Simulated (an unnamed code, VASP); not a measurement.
# Cross-check of Al2O3 between VASP and the unnamed code

One calculation is typed for both programs; each brings its own data sets and cutoff. How far apart do they land?

Calculated with the unnamed code; plane waves, with VASP 6.6.1 beside it; single point at r2SCAN with rVV10 and single point at r2SCAN.

## Step 1: Starting point

Symmetry: Pbcn, No. 60, orthorhombic system. Conventional cell: a = 6.965 Å, b = 4.775 Å, c = 4.908 Å, α = 90.00°, β = 90.00°, γ = 90.00°. Nearest to Al lie 6 O at 1.84 to 1.99 Å. Nearest to O lie 4 Al at 1.86 to 1.99 Å. Nearest to O lie 4 Al at 1.84 to 1.94 Å. Farther neighbours and most contacts between anions are not listed.

## Step 2: VASP: single point, r2SCAN with rVV10

A single point gives forces, pressure and levels at one fixed geometry, so differences don't come from the geometry; what else differs is listed under the comparison.

Lines of VASP's logs that name or quote its potential files are left out.

INCAR

```
SYSTEM = Al2O3
PREC = Accurate
ENCUT = 520
EDIFF = 1E-06
NELM = 100
ISMEAR = 0
SIGMA = 0.02
LREAL = .FALSE.
ALGO = Normal
METAGGA = R2SCAN
LUSE_VDW = .TRUE.
IVDW_NL = 2
BPARAM = 11.95
CPARAM = 0.0093
LASPH = .TRUE.
NBANDS = 68
LORBIT = 11
LWAVE = .FALSE.
LCHARG = .FALSE.
KPAR = 4
```

POSCAR

```
Al2O3
1.0
    6.9646647024      0.0000000000      0.0000000000
    0.0000000000      4.7752192513      0.0000000000
    0.0000000000      0.0000000000      4.9084723627
Al O
8 12
Direct
    0.3902388314      0.2522103774      0.0315290416
    0.6097611686      0.2522103774      0.4684709584
    0.1097611686      0.2477896226      0.5315290416
    0.8902388314      0.2477896226      0.9684709584
    0.6097611686      0.7477896226      0.9684709584
    0.3902388314      0.7477896226      0.5315290416
    0.8902388314      0.7522103774      0.4684709584
    0.1097611686      0.7522103774      0.0315290416
    0.6537845664      0.1074009749      0.1023051466
    0.3462154336      0.1074009749      0.3976948534
    0.8462154336      0.3925990251      0.6023051466
    0.1537845664      0.3925990251      0.8976948534
    0.3462154336      0.8925990251      0.8976948534
    0.6537845664      0.8925990251      0.6023051466
    0.1537845664      0.6074009749      0.3976948534
    0.8462154336      0.6074009749      0.1023051466
    0.0000000000      0.0496203017      0.2500000000
    0.5000000000      0.4503796983      0.7500000000
    0.0000000000      0.9503796983      0.7500000000
    0.5000000000      0.5496203017      0.2500000000
```

KPOINTS

```
Automatic mesh
0
Gamma
4 5 5
0 0 0
```

The projector-augmented-wave data sets are Al and O (LDA family, release 64).

Command:

```
mpirun -np 4 vasp_std
```

Numbers of over 12 decimals in the logs are rounded to 6 here.

The program printed:

```text
[banner, memory and clock lines left out]
running    4 mpi-ranks, on    1 nodes
 distrk:  each k-point on    1 cores,    4 groups
 distr:  one band on    1 cores,    1 groups

 POSCAR found type information on POSCAR AlO
 POSCAR found :  2 types and      20 ions
|                                                                             |
|               ----> ADVICE to this user running VASP <----                  |
|                                                                             |
|     You have switched on vdW-DFT.                                           |
|     This routine was written and supplied by Jiri Klimes. We recommend      |
|     that you carefully read and cite the following publications:            |
|       J. Klimes, D.R. Bowler, A. Michelides                                 |
|          J. Phys.: Cond Matt. 22 022201 (2010)                              |
|       J. Klimes, D.R. Bowler, A. Michelides                                 |
|          Phys. Rev. B. 83, 195131 (2011)                                    |
|     and references therein.                                                 |
|                                                                             |

|                                                                             |
|               ----> ADVICE to this user running VASP <----                  |
|                                                                             |
|     You have a (more or less) 'large supercell' and for larger cells it     |
|     might be more efficient to use real-space projection operators.         |
|     Therefore, try LREAL= Auto in the INCAR file.                           |
|     Mind: For very accurate calculation, you might also keep the            |
|     reciprocal projection scheme (i.e. LREAL=.FALSE.).                      |
|                                                                             |

|                                                                             |
|               ----> ADVICE to this user running VASP <----                  |
|                                                                             |
|     You enforced a specific xc type in the INCAR file but a different       |
|     [... a line on the potential file left out ...]
|     I HOPE YOU KNOW WHAT YOU ARE DOING!                                     |
|                                                                             |

 LDA part: xc-table for (None), standard interpolation
 POSCAR, INCAR and KPOINTS ok, starting setup
 FFT: planning ... GRIDC
 FFT: planning ... GRID_SOFT
 FFT: planning ... GRID
 WAVECAR not read
 entering main loop
       N       E                     dE             d eps       ncg     rms          rms(c)
Total rVV10 correction in eV:      1.8835181   113.7546161
Total rVV10 correction in eV:      1.8835181   113.7546161
Total rVV10 correction in eV:      1.8835181   113.7546161
Total rVV10 correction in eV:      1.8835181   113.7546161
DAV:   1     0.335216859870E+02    0.33522E+02   -0.52540E+04  3672   0.140E+03
DAV:   2    -0.586543428759E+03   -0.62007E+03   -0.60136E+03  4468   0.311E+02
DAV:   3    -0.615020084440E+03   -0.28477E+02   -0.28348E+02  4544   0.668E+01
DAV:   4    -0.615231376077E+03   -0.21129E+00   -0.21106E+00  4528   0.660E+00
DAV:   5    -0.615233319330E+03   -0.19433E-02   -0.19427E-02  4440   0.616E-01    0.271E+01
Total rVV10 correction in eV:      2.1295124   113.7546155
Total rVV10 correction in eV:      2.1295124   113.7546155
Total rVV10 correction in eV:      2.1295124   113.7546155
Total rVV10 correction in eV:      2.1295124   113.7546155
DAV:   6    -0.570188906268E+03    0.45044E+02   -0.40479E+01  4360   0.236E+01    0.119E+01
Total rVV10 correction in eV:      2.2302692   113.7546156
Total rVV10 correction in eV:      2.2302692   113.7546156
Total rVV10 correction in eV:      2.2302692   113.7546156
Total rVV10 correction in eV:      2.2302692   113.7546156
DAV:   7    -0.570834073419E+03   -0.64517E+00   -0.48229E+00  4512   0.857E+00    0.622E+00
Total rVV10 correction in eV:      2.2861782   113.7546156
Total rVV10 correction in eV:      2.2861782   113.7546156
Total rVV10 correction in eV:      2.2861782   113.7546156
Total rVV10 correction in eV:      2.2861782   113.7546156
DAV:   8    -0.570950905299E+03   -0.11683E+00   -0.39345E-01  4164   0.321E+00    0.108E+00
Total rVV10 correction in eV:      2.3215943   113.7546156
Total rVV10 correction in eV:      2.3215943   113.7546156
Total rVV10 correction in eV:      2.3215943   113.7546156
Total rVV10 correction in eV:      2.3215943   113.7546156
DAV:   9    -0.570935662161E+03    0.15243E-01   -0.15934E-01  4528   0.152E+00    0.487E-01
Total rVV10 correction in eV:      2.3202356   113.7546156
Total rVV10 correction in eV:      2.3202356   113.7546156
Total rVV10 correction in eV:      2.3202356   113.7546156
Total rVV10 correction in eV:      2.3202356   113.7546156
DAV:  10    -0.570935086621E+03    0.57554E-03   -0.13056E-02  4348   0.478E-01    0.872E-02
Total rVV10 correction in eV:      2.3227755   113.7546156
Total rVV10 correction in eV:      2.3227755   113.7546156
Total rVV10 correction in eV:      2.3227755   113.7546156
Total rVV10 correction in eV:      2.3227755   113.7546156
DAV:  11    -0.570934977392E+03    0.10923E-03   -0.76217E-04  4224   0.117E-01    0.288E-02
Total rVV10 correction in eV:      2.3228791   113.7546156
Total rVV10 correction in eV:      2.3228791   113.7546156
Total rVV10 correction in eV:      2.3228791   113.7546156
Total rVV10 correction in eV:      2.3228791   113.7546156
DAV:  12    -0.570934964544E+03    0.12848E-04   -0.42393E-05  4540   0.350E-02    0.119E-02
Total rVV10 correction in eV:      2.3229379   113.7546156
Total rVV10 correction in eV:      2.3229379   113.7546156
Total rVV10 correction in eV:      2.3229379   113.7546156
Total rVV10 correction in eV:      2.3229379   113.7546156
DAV:  13    -0.570934963047E+03    0.14969E-05   -0.37688E-06  3560   0.102E-02    0.707E-03
Total rVV10 correction in eV:      2.3229625   113.7546156
Total rVV10 correction in eV:      2.3229625   113.7546156
Total rVV10 correction in eV:      2.3229625   113.7546156
Total rVV10 correction in eV:      2.3229625   113.7546156
DAV:  14    -0.570934957983E+03    0.50645E-05   -0.42865E-06  3724   0.113E-02    0.282E-03
Total rVV10 correction in eV:      2.3229571   113.7546156
Total rVV10 correction in eV:      2.3229571   113.7546156
Total rVV10 correction in eV:      2.3229571   113.7546156
Total rVV10 correction in eV:      2.3229571   113.7546156
DAV:  15    -0.570934956942E+03    0.10409E-05   -0.47708E-07  2256   0.423E-03    0.145E-03
Total rVV10 correction in eV:      2.3229627   113.7546156
Total rVV10 correction in eV:      2.3229627   113.7546156
Total rVV10 correction in eV:      2.3229627   113.7546156
Total rVV10 correction in eV:      2.3229627   113.7546156
DAV:  16    -0.570934956397E+03    0.54432E-06   -0.30654E-07  2196   0.272E-03
Total rVV10 correction in eV:      2.3229658   113.7546156
Total rVV10 correction in eV:      2.3229658   113.7546156
Total rVV10 correction in eV:      2.3229658   113.7546156
Total rVV10 correction in eV:      2.3229658   113.7546156
Total rVV10 correction in eV:      2.3229644   113.7546156
Total rVV10 correction in eV:      2.3229644   113.7546156
Total rVV10 correction in eV:      2.3229644   113.7546156
Total rVV10 correction in eV:      2.3229644   113.7546156
   1 F= -.57093496E+03 E0= -.57093496E+03  d E =-.650379E-28
```

OUTCAR, selected parts (step 2):

```text
ion  position               nearest neighbor table
   1  0.390  0.252  0.032-  18 1.84  13 1.86  12 1.90  20 1.94  10 1.95   9 1.99   2 2.63   5 2.83
                             5 2.87   8 3.08   8 3.08   3 3.14   3 3.14   2 3.16
   2  0.610  0.252  0.468-  18 1.84  14 1.86  11 1.90  20 1.94   9 1.95  10 1.99   1 2.63   6 2.83
                             6 2.87   7 3.08   7 3.08   4 3.14   4 3.14   1 3.16
   3  0.110  0.248  0.532-  17 1.84  15 1.86  10 1.90  19 1.94  12 1.95  11 1.99   4 2.63   7 2.83
                             7 2.87   6 3.08   6 3.08   1 3.14   1 3.14   4 3.16
   4  0.890  0.248  0.968-  17 1.84  16 1.86   9 1.90  19 1.94  11 1.95  12 1.99   3 2.63   8 2.83
                             8 2.87   5 3.08   5 3.08   2 3.14   2 3.14   3 3.16
   5  0.610  0.748  0.968-  20 1.84   9 1.86  16 1.90  18 1.94  14 1.95  13 1.99   6 2.63   1 2.83
                             1 2.87   4 3.08   4 3.08   7 3.14   7 3.14   6 3.16
   6  0.390  0.748  0.532-  20 1.84  10 1.86  15 1.90  18 1.94  13 1.95  14 1.99   5 2.63   2 2.83
                             2 2.87   3 3.08   3 3.08   8 3.14   8 3.14   5 3.16
   7  0.890  0.752  0.468-  19 1.84  11 1.86  14 1.90  17 1.94  16 1.95  15 1.99   8 2.63   3 2.83
                             3 2.87   2 3.08   2 3.08   5 3.14   5 3.14   8 3.16
   8  0.110  0.752  0.032-  19 1.84  12 1.86  13 1.90  17 1.94  15 1.95  16 1.99   7 2.63   4 2.83
                             4 2.87   1 3.08   1 3.08   6 3.14   6 3.14   7 3.16
   9  0.654  0.107  0.102-   5 1.86   4 1.90   2 1.95   1 1.99
  10  0.346  0.107  0.398-   6 1.86   3 1.90   1 1.95   2 1.99
  11  0.846  0.393  0.602-   7 1.86   2 1.90   4 1.95   3 1.99
  12  0.154  0.393  0.898-   8 1.86   1 1.90   3 1.95   4 1.99
  13  0.346  0.893  0.898-   1 1.86   8 1.90   6 1.95   5 1.99
  14  0.654  0.893  0.602-   2 1.86   7 1.90   5 1.95   6 1.99
  15  0.154  0.607  0.398-   3 1.86   6 1.90   8 1.95   7 1.99
  16  0.846  0.607  0.102-   4 1.86   5 1.90   7 1.95   8 1.99
  17  0.000  0.050  0.250-   3 1.84   4 1.84   7 1.94   8 1.94
  18  0.500  0.450  0.750-   1 1.84   2 1.84   5 1.94   6 1.94
  19  0.000  0.950  0.750-   7 1.84   8 1.84   3 1.94   4 1.94
  20  0.500  0.550  0.250-   5 1.84   6 1.84   1 1.94   2 1.94

  LATTYP: Found a simple orthorhombic cell.
 ALAT       =     4.7752192513
 B/A-ratio  =     1.0279051295
 C/A-ratio  =     1.4585015548

 Subroutine GETGRP returns: Found  8 space group operations
 (whereof  2 operations were pure point group operations)

The static configuration has the point symmetry S_2 .
 The point group associated with its full space group is D_2h.

 Found     27 irreducible k-points:

   k-points           NKPTS =     27   k-points in BZ     NKDIM =     27   number of bands    NBANDS=     68

   dimension x,y,z NGX =    54 NGY =   36 NGZ =   40
   dimension x,y,z NGXF=   108 NGYF=   72 NGZF=   80

   ENCUT  =  520.0 eV  38.22 Ry    6.18 a.u.  12.95  8.88  9.13*2*pi/ulx,y,z

   NELECT =      96.0000    total number of electrons

 k-points in reciprocal lattice and weights: Automatic mesh
   0.00000000  0.00000000  0.00000000       0.010
   0.25000000  0.00000000  0.00000000       0.020
   0.50000000  0.00000000  0.00000000       0.010
   0.00000000  0.20000000  0.00000000       0.020
   0.25000000  0.20000000  0.00000000       0.040
   0.50000000  0.20000000  0.00000000       0.020
   0.00000000  0.40000000  0.00000000       0.020
   0.25000000  0.40000000  0.00000000       0.040
   0.50000000  0.40000000  0.00000000       0.020
[...]
0.25000000  0.40000000  0.40000000       0.080
   0.50000000  0.40000000  0.40000000       0.040

 average (electrostatic) potential at core
       1 -71.8304       2 -71.8304       3 -71.8304       4 -71.8304       5 -71.8304
       6 -71.8304       7 -71.8304       8 -71.8304       9 -70.7901      10 -70.7901
      11 -70.7901      12 -70.7901      13 -70.7901      14 -70.7901      15 -70.7901
      16 -70.7901      17 -70.6327      18 -70.6327      19 -70.6327      20 -70.6327

 E-fermi :   6.6725

 k-point     1 :       0.0000    0.0000    0.0000
  band No.  band energies     occupation
    ...
     44       5.9310      2.00000
     45       5.9311      2.00000
     46       6.3281      2.00000
     47       6.3534      2.00000
     48       6.5231      2.00000
     49      13.2638      0.00000
     50      15.9182      0.00000
     51      16.4649      0.00000
     52      16.6482      0.00000
     53      17.5129      0.00000
    ...

 k-point     2 :       0.2500    0.0000    0.0000
  band No.  band energies     occupation
    ...
     44       6.0241      2.00000
     45       6.1803      2.00000
     46       6.2004      2.00000
     47       6.2800      2.00000
     48       6.3332      2.00000
     49      13.7222      0.00000
     50      15.8608      0.00000
     51      16.2627      0.00000
     52      17.0069      0.00000
     53      17.5542      0.00000
    ...

 k-point     3 :       0.5000    0.0000    0.0000
  band No.  band energies     occupation
    ...
     44       5.8710      2.00000
     45       6.1839      2.00000
     46       6.1839      2.00000
     47       6.3630      2.00000
     48       6.3630      2.00000
     49      14.7619      0.00000
     50      14.7619      0.00000
     51      17.1434      0.00000
     52      17.1434      0.00000
     53      17.6854      0.00000
    ...

  Total        2.9432485      2.2048278      2.4880140      0.0000000     -0.0000000      0.0000000
  in kB       28.8866804     21.6394077     24.4187550      0.0000000     -0.0000000      0.0000000
  external PRESSURE =      24.9816144 kB  Pullay stress =       0.0000000 kB

  energy-cutoff  :      520.00
  volume of cell :      163.24
      direct lattice vectors                 reciprocal lattice vectors
     6.964664702  0.000000000  0.000000000     0.143581930  0.000000000  0.000000000
     0.000000000  4.775219251  0.000000000     0.000000000  0.209414468  0.000000000
     0.000000000  0.000000000  4.908472363     0.000000000  0.000000000  0.203729374

 POSITION                                       TOTAL-FORCE (eV/Angst)
 -----------------------------------------------------------------------------------
      2.71788      1.20436      0.15476         0.040112      0.004954     -0.010160
      4.24678      1.20436      2.29948        -0.040112      0.004954      0.010160
      0.76445      1.18325      2.60900        -0.040112     -0.004954     -0.010160
      6.20021      1.18325      4.75371         0.040112     -0.004954      0.010160
      4.24678      3.57086      4.75371        -0.040112     -0.004954      0.010160
      2.71788      3.57086      2.60900         0.040112     -0.004954     -0.010160
      6.20021      3.59197      2.29948         0.040112      0.004954      0.010160
      0.76445      3.59197      0.15476        -0.040112      0.004954     -0.010160
      4.55339      0.51286      0.50216         0.058585     -0.023356     -0.024776
      2.41127      0.51286      1.95207        -0.058585     -0.023356      0.024776
      5.89361      1.87475      2.95640        -0.058585      0.023356     -0.024776
      1.07106      1.87475      4.40631         0.058585      0.023356      0.024776
      2.41127      4.26236      4.40631        -0.058585      0.023356      0.024776
      4.55339      4.26236      2.95640         0.058585      0.023356     -0.024776
      1.07106      2.90047      1.95207         0.058585     -0.023356      0.024776
      5.89361      2.90047      0.50216        -0.058585     -0.023356     -0.024776
      0.00000      0.23695      1.22712        -0.000000      0.072924      0.000000
      3.48233      2.15066      3.68135        -0.000000     -0.072924      0.000000
      0.00000      4.53827      3.68135        -0.000000     -0.072924      0.000000
      3.48233      2.62456      1.22712        -0.000000      0.072924      0.000000
 -----------------------------------------------------------------------------------
    total drift:                               -0.000000      0.000000      0.000000

  FREE ENERGIE OF THE ION-ELECTRON SYSTEM (eV)
  ---------------------------------------------------
  free  energy   TOTEN  =      -570.9349563973 eV

  energy  without entropy=     -570.9349563973  energy(sigma->0) =     -570.93495640

 total charge
# of ion       s       p       d       tot
------------------------------------------
    1        0.311   0.406   0.000   0.717
    2        0.311   0.406   0.000   0.717
    3        0.311   0.406   0.000   0.717
    4        0.311   0.406   0.000   0.717
    5        0.311   0.406   0.000   0.717
    6        0.311   0.406   0.000   0.717
    7        0.311   0.406   0.000   0.717
    8        0.311   0.406   0.000   0.717
    9        1.555   3.664   0.000   5.220
   10        1.555   3.664   0.000   5.220
   11        1.555   3.664   0.000   5.220
   12        1.555   3.664   0.000   5.220
   13        1.555   3.664   0.000   5.220
   14        1.555   3.664   0.000   5.220
   15        1.555   3.664   0.000   5.220
   16        1.555   3.664   0.000   5.220
   17        1.560   3.705   0.000   5.265
   18        1.560   3.705   0.000   5.265
   19        1.560   3.705   0.000   5.265
   20        1.560   3.705   0.000   5.265
--------------------------------------------------
tot         21.172  47.386   0.000  68.557

[... 3 further parts left out ...]
```

The run ends at a pressure of 2.50 GPa, with forces up to 0.073 eV/Å.

[end of part 1 of 2]

[Lines on the potential files, build, host, timing and source positions are cut from VASP's logs without a mark.]

[Logs are printed without paths, hosts, clocks, repeated set-up lines and the standing remarks that a program may print on its own settings, such as how far it seeks lower states.]

[Hosts, paths, dates, database ids (printed as entryN), source tags and the programs' standing remarks are cut or masked in the printed files.]
